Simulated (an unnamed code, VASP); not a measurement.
# Cross-check of NiTe2 between VASP and the unnamed code, part 2 of 2

Wanted: the spread between two codes on one cell, functional and k mesh. The structure shown is the start of the unnamed-code relaxation below; VASP solves that cell, so the two are compared at the walk's first step.

VASP 6.6.1 and the unnamed code.

So far: The structure; the unnamed code: relaxation, PBE.

### 3. VASP: single point, PBE, start cell

Level of this step: PBE, zero-moment start; plane waves and PAW (Te, Ni) (VASP).

The same cell, functional, mesh and smearing now go to VASP, with its own data sets.

Lines of VASP's logs that name or quote its potential files are left out.

INCAR

```
SYSTEM = NiTe2
PREC = Accurate
ENCUT = 520
EDIFF = 1E-06
NELM = 200
ISMEAR = -1
SIGMA = 0.05
LREAL = .FALSE.
ALGO = Normal
GGA = PE
NBANDS = 18
ISPIN = 2
MAGMOM = -0 -0 0
LASPH = .TRUE.
LMAXMIX = 4
LORBIT = 11
LWAVE = .FALSE.
LCHARG = .FALSE.
ISIF = 2
LDIPOL = .TRUE.
IDIPOL = 3
DIPOL = 0.5 0.5 0.322
LVHAR = .TRUE.
GGA_COMPAT = .FALSE.
NELMDL = -8
KPAR = 2
```

POSCAR

```
NiTe2
1.0
    3.9048840000      0.0000000000      0.0000000000
   -1.9524420000      3.3817280000      0.0000000000
    0.0000000000      0.0000000000     28.8646620000
Te Ni
2 1
Direct
    0.0000000986      0.0000001971      0.3660675464
    0.6666667652      0.3333335305      0.2783363270
    0.3333334319      0.6666668638      0.3222019367
```

KPOINTS

```
Automatic mesh
0
Gamma
8 8 1
0 0 0
```

PAW data sets: Te and Ni (PBE family, release 64).

Started as:

```sh
$ mpirun -np 2 vasp_std
```

Numbers of over 12 decimals in the logs are rounded to 6 here.

What it wrote:

```text
[banner, memory and clock lines left out]
running    2 mpi-ranks, on    1 nodes
 distrk:  each k-point on    1 cores,    2 groups
 distr:  one band on    1 cores,    1 groups

 POSCAR found type information on POSCAR TeNi
 POSCAR found :  2 types and       3 ions
 LDA part: xc-table for (Slater+PW92), standard interpolation
 POSCAR, INCAR and KPOINTS ok, starting setup
 FFT: planning ... GRIDC
 FFT: planning ... GRID_SOFT
 FFT: planning ... GRID
 WAVECAR not read
 entering main loop
       N       E                     dE             d eps       ncg     rms          rms(c)
DAV:   1     0.136619279927E+03    0.13662E+03   -0.66852E+03   720   0.852E+02
DAV:   2     0.788908257037E+00   -0.13583E+03   -0.12990E+03   934   0.190E+02
DAV:   3    -0.128877605136E+02   -0.13677E+02   -0.13390E+02   876   0.645E+01
DAV:   4    -0.133941049362E+02   -0.50634E+00   -0.50591E+00  1102   0.129E+01
DAV:   5    -0.134008856643E+02   -0.67807E-02   -0.67805E-02  1140   0.139E+00
DAV:   6    -0.134010575757E+02   -0.17191E-03   -0.17191E-03  1128   0.145E-01
DAV:   7    -0.134010630374E+02   -0.54617E-05   -0.54618E-05  1140   0.238E-02
DAV:   8    -0.134010632173E+02   -0.17988E-06   -0.17970E-06   972   0.338E-03    0.142E+01
DAV:   9    -0.190009628332E+02   -0.55999E+01   -0.56095E+01   792   0.126E+02    0.252E+01
DAV:  10    -0.132269480734E+02    0.57740E+01   -0.81685E+00   920   0.566E+01    0.989E+00
DAV:  11    -0.126232719565E+02    0.60368E+00   -0.81675E+00  1008   0.575E+01    0.814E+00
DAV:  12    -0.121786937631E+02    0.44458E+00   -0.23044E+00   838   0.223E+01    0.191E+00
DAV:  13    -0.121983874202E+02   -0.19694E-01   -0.16423E-01  1066   0.426E+00    0.194E+00
DAV:  14    -0.121841641977E+02    0.14223E-01   -0.46321E-02   966   0.367E+00    0.754E-01
[...]
DAV:  22    -0.121836847245E+02   -0.28013E-04   -0.19685E-06   732   0.710E-03    0.649E-03
DAV:  23    -0.121836991045E+02   -0.14380E-04   -0.86634E-07   732   0.307E-03    0.321E-03
DAV:  24    -0.121837070407E+02   -0.79362E-05   -0.26479E-07   740   0.323E-03    0.165E-03
DAV:  25    -0.121837147607E+02   -0.77201E-05   -0.23500E-07   718   0.398E-03    0.874E-04
DAV:  26    -0.121837188067E+02   -0.40460E-05   -0.10400E-07   760   0.180E-03    0.164E-03
DAV:  27    -0.121837205504E+02   -0.17437E-05   -0.30189E-08   752   0.101E-03    0.965E-04
DAV:  28    -0.121837219115E+02   -0.13611E-05   -0.23920E-08   706   0.165E-03    0.258E-04
DAV:  29    -0.121837222946E+02   -0.38315E-06   -0.47433E-09   772   0.328E-04
   1 F= -.12183722E+02 E0= -.12177806E+02  d E =-.118327E-01  mag=    -0.0000
```

Parts of OUTCAR (step 3):

```text
ion  position               nearest neighbor table
   1  0.000  0.000  0.366-   3 2.59   3 2.59   3 2.59   2 3.39   2 3.39   2 3.39
   2  0.667  0.333  0.278-   3 2.59   3 2.59   3 2.59   1 3.39   1 3.39   1 3.39
   3  0.333  0.667  0.322-   2 2.59   1 2.59   2 2.59   1 2.59   1 2.59   2 2.59

  LATTYP: Found a hexagonal cell.
 ALAT       =     3.9048840000
 C/A-ratio  =     7.3919384033

 Subroutine GETGRP returns: Found 12 space group operations
 (whereof  6 operations were pure point group operations)

The static configuration has the point symmetry C_3v.
 The point group associated with its full space group is D_3d.

 Found     10 irreducible k-points:

   k-points           NKPTS =     10   k-points in BZ     NKDIM =     10   number of bands    NBANDS=     18

   dimension x,y,z NGX =    30 NGY =   30 NGZ =  216
   dimension x,y,z NGXF=    60 NGYF=   60 NGZF=  432

   ENCUT  =  520.0 eV  38.22 Ry    6.18 a.u.   7.26  7.26 53.67*2*pi/ulx,y,z

   NELECT =      22.0000    total number of electrons

 k-points in reciprocal lattice and weights: Automatic mesh
   0.00000000  0.00000000  0.00000000       0.016
   0.12500000  0.00000000  0.00000000       0.094
   0.25000000  0.00000000  0.00000000       0.094
   0.37500000  0.00000000  0.00000000       0.094
   0.50000000  0.00000000  0.00000000       0.047
   0.12500000  0.12500000  0.00000000       0.094
   0.25000000  0.12500000  0.00000000       0.188
   0.37500000  0.12500000  0.00000000       0.188
   0.25000000  0.25000000  0.00000000       0.094
   0.37500000  0.25000000  0.00000000       0.094

 dipolmoment           0.000000      0.000000      0.000001 electrons x Angstroem

 average (electrostatic) potential at core
       1 -97.0893       2 -97.0893       3 -94.1132

 E-fermi :  -2.1058

 spin component 1
 k-point     1 :       0.0000    0.0000    0.0000
  band No.  band energies     occupation
    ...
      7      -4.5236      1.00000
      8      -3.7739      1.00000
      9      -2.6767      0.99999
     10      -2.1557      0.73047
     11      -2.1557      0.73047
     12      -0.9747      0.00000
     13      -0.9747      0.00000
     14       1.5731      0.00000
     15       1.5848      0.00000
     16       2.2128      0.00000
    ...

 k-point     2 :       0.1250    0.0000    0.0000
  band No.  band energies     occupation
    ...
      7      -4.5956      1.00000
      8      -3.9349      1.00000
      9      -3.0517      1.00000
     10      -2.5760      0.99992
     11      -2.4201      0.99814
     12      -1.5744      0.00002
     13      -0.8908      0.00000
     14       1.8252      0.00000
     15       1.9445      0.00000
     16       2.4983      0.00000
    ...

 k-point     3 :       0.2500    0.0000    0.0000
  band No.  band energies     occupation
    ...
      7      -4.7533      1.00000
      8      -4.2710      1.00000
      9      -3.7240      1.00000
     10      -3.3426      1.00000
     11      -2.6637      0.99999
     12      -1.9262      0.02677
     13      -0.8637      0.00000
     14       1.5922      0.00000
     15       2.2744      0.00000
     16       2.5762      0.00000
    ...

 k-point     4 :       0.3750    0.0000    0.0000
  band No.  band energies     occupation
    ...
      7      -4.8464      1.00000
      8      -4.4168      1.00000
      9      -4.1322      1.00000
     10      -4.0429      1.00000
     11      -3.4414      1.00000
     12      -1.5541      0.00002
     13      -0.8948      0.00000
     14       0.9830      0.00000
     15       2.6385      0.00000
     16       3.2015      0.00000
    ...

 k-point     5 :       0.5000    0.0000    0.0000
  band No.  band energies     occupation
    ...
      7      -4.7758      1.00000
      8      -4.4248      1.00000
      9      -4.3442      1.00000
     10      -4.1774      1.00000
     11      -3.9011      1.00000
     12      -1.4526      0.00000
     13      -0.9117      0.00000
     14       0.7718      0.00000
     15       2.9233      0.00000
     16       3.4389      0.00000
    ...

 k-point     6 :       0.1250    0.1250    0.0000
  band No.  band energies     occupation
    ...
      7      -4.8112      1.00000
      8      -4.2299      1.00000
      9      -3.5341      1.00000
     10      -3.3832      1.00000
     11      -2.1993      0.86634
     12      -1.6094      0.00005
     13      -1.4636      0.00000
     14       2.2180      0.00000
     15       2.2538      0.00000
     16       2.7276      0.00000
    ...

  Total       -0.7099364     -0.7099361      0.5549805      0.0000000      0.0000000      0.0000000
  in kB       -2.9841230     -2.9841217      2.3327868      0.0000000      0.0000000      0.0000000
  external PRESSURE =      -1.2118193 kB  Pullay stress =       0.0000000 kB

  energy-cutoff  :      520.00
  volume of cell :      381.17
      direct lattice vectors                 reciprocal lattice vectors
     3.904884000  0.000000000  0.000000000     0.256089553  0.147853405  0.000000000
    -1.952442000  3.381728000  0.000000000     0.000000000  0.295706810  0.000000000
     0.000000000  0.000000000 28.864662000     0.000000000  0.000000000  0.034644438

 POSITION                                       TOTAL-FORCE (eV/Angst)
 -----------------------------------------------------------------------------------
      0.00000      0.00000     10.56642         0.000000     -0.000000      0.220268
      1.95244      1.12724      8.03408        -0.000000     -0.000000     -0.220268
      0.00000      2.25449      9.30025         0.000000      0.000000     -0.000000
 -----------------------------------------------------------------------------------
    total drift:                                0.000000     -0.000378     -0.000063

  FREE ENERGIE OF THE ION-ELECTRON SYSTEM (eV)
  ---------------------------------------------------
  free  energy   TOTEN  =       -12.1837222946 eV

  energy  without entropy=      -12.1718896335  energy(sigma->0) =      -12.17780596

 vacuum level on the upper side and lower side of the slab         2.263         2.263

 total charge
# of ion       s       p       d       tot
------------------------------------------
    1        1.394   1.886   0.050   3.329
    2        1.394   1.886   0.050   3.329
    3        0.434   0.515   8.359   9.309
--------------------------------------------------
tot          3.222   4.287   8.458  15.968

 magnetization (x)
# of ion       s       p       d       tot
------------------------------------------
    1       -0.000  -0.000   0.000  -0.000
    2       -0.000  -0.000   0.000  -0.000
    3        0.000  -0.000  -0.000  -0.000
--------------------------------------------------
tot          0.000  -0.000  -0.000  -0.000

[... 5 further parts left out ...]
```

### 4. Differences

Known differences besides the potentials themselves: the unnamed code cuts the interaction across the vacuum, VASP repeats the sheet with a dipole correction (LDIPOL); the data sets hold 50 valence electrons in the unnamed code (on its default PAW (the set named soft_2) files) and 22 in VASP; the cutoff is 420 eV in the unnamed code and 520 eV in VASP. Total energies have different zeros and are not compared.

Forces (eV/Å; atoms numbered as in POSCAR):

| atom | unnamed code x, y, z | VASP x, y, z |
| --- | --- | --- |
| Te1 | 0.000, 0.000, 0.229 | 0.000, 0.000, 0.220 |
| Te2 | 0.000, 0.000, -0.229 | 0.000, 0.000, -0.220 |
| Ni3 | 0.000, 0.000, 0.000 | 0.000, 0.000, 0.000 |

The forces differ by 4.1 meV/Å r.m.s., which is 3.9 % of the r.m.s. force of 0.104 eV/Å (both taken over all components). Moments aren't recorded for both runs of this pair, so they may hold unlike magnetic states. Where the cell holds vacuum, a pressure given here is an average over it and none of the material.

### 5. Results

```
r.m.s. force difference (single point, PBE, start cell) : 4.1 meV/Å
```

The r.m.s. force difference is 4.1 meV/Å (single point, PBE, start cell), within the 12 meV/Å picked in this series as the mark of a large difference. The data sets hold unlike numbers of valence electrons (50 in the unnamed code and 22 in VASP), so part of the differences may come from the potentials. Such differences can come from data sets, numerical settings and the points named under the comparisons, not from the functional's error against experiment.

[Lines on the potential files, build, host, timing and source positions are cut from VASP's logs without a mark.]

[Logs are printed without paths, hosts, clocks, repeated set-up lines and the standing remarks that a program may print on its own settings, such as how far it seeks lower states.]

[Hosts, paths, dates, database ids (printed as entryN), source tags and the programs' standing remarks are cut or masked in the printed files.]

[VASP runs that did not converge can be left out without a line of their own.]
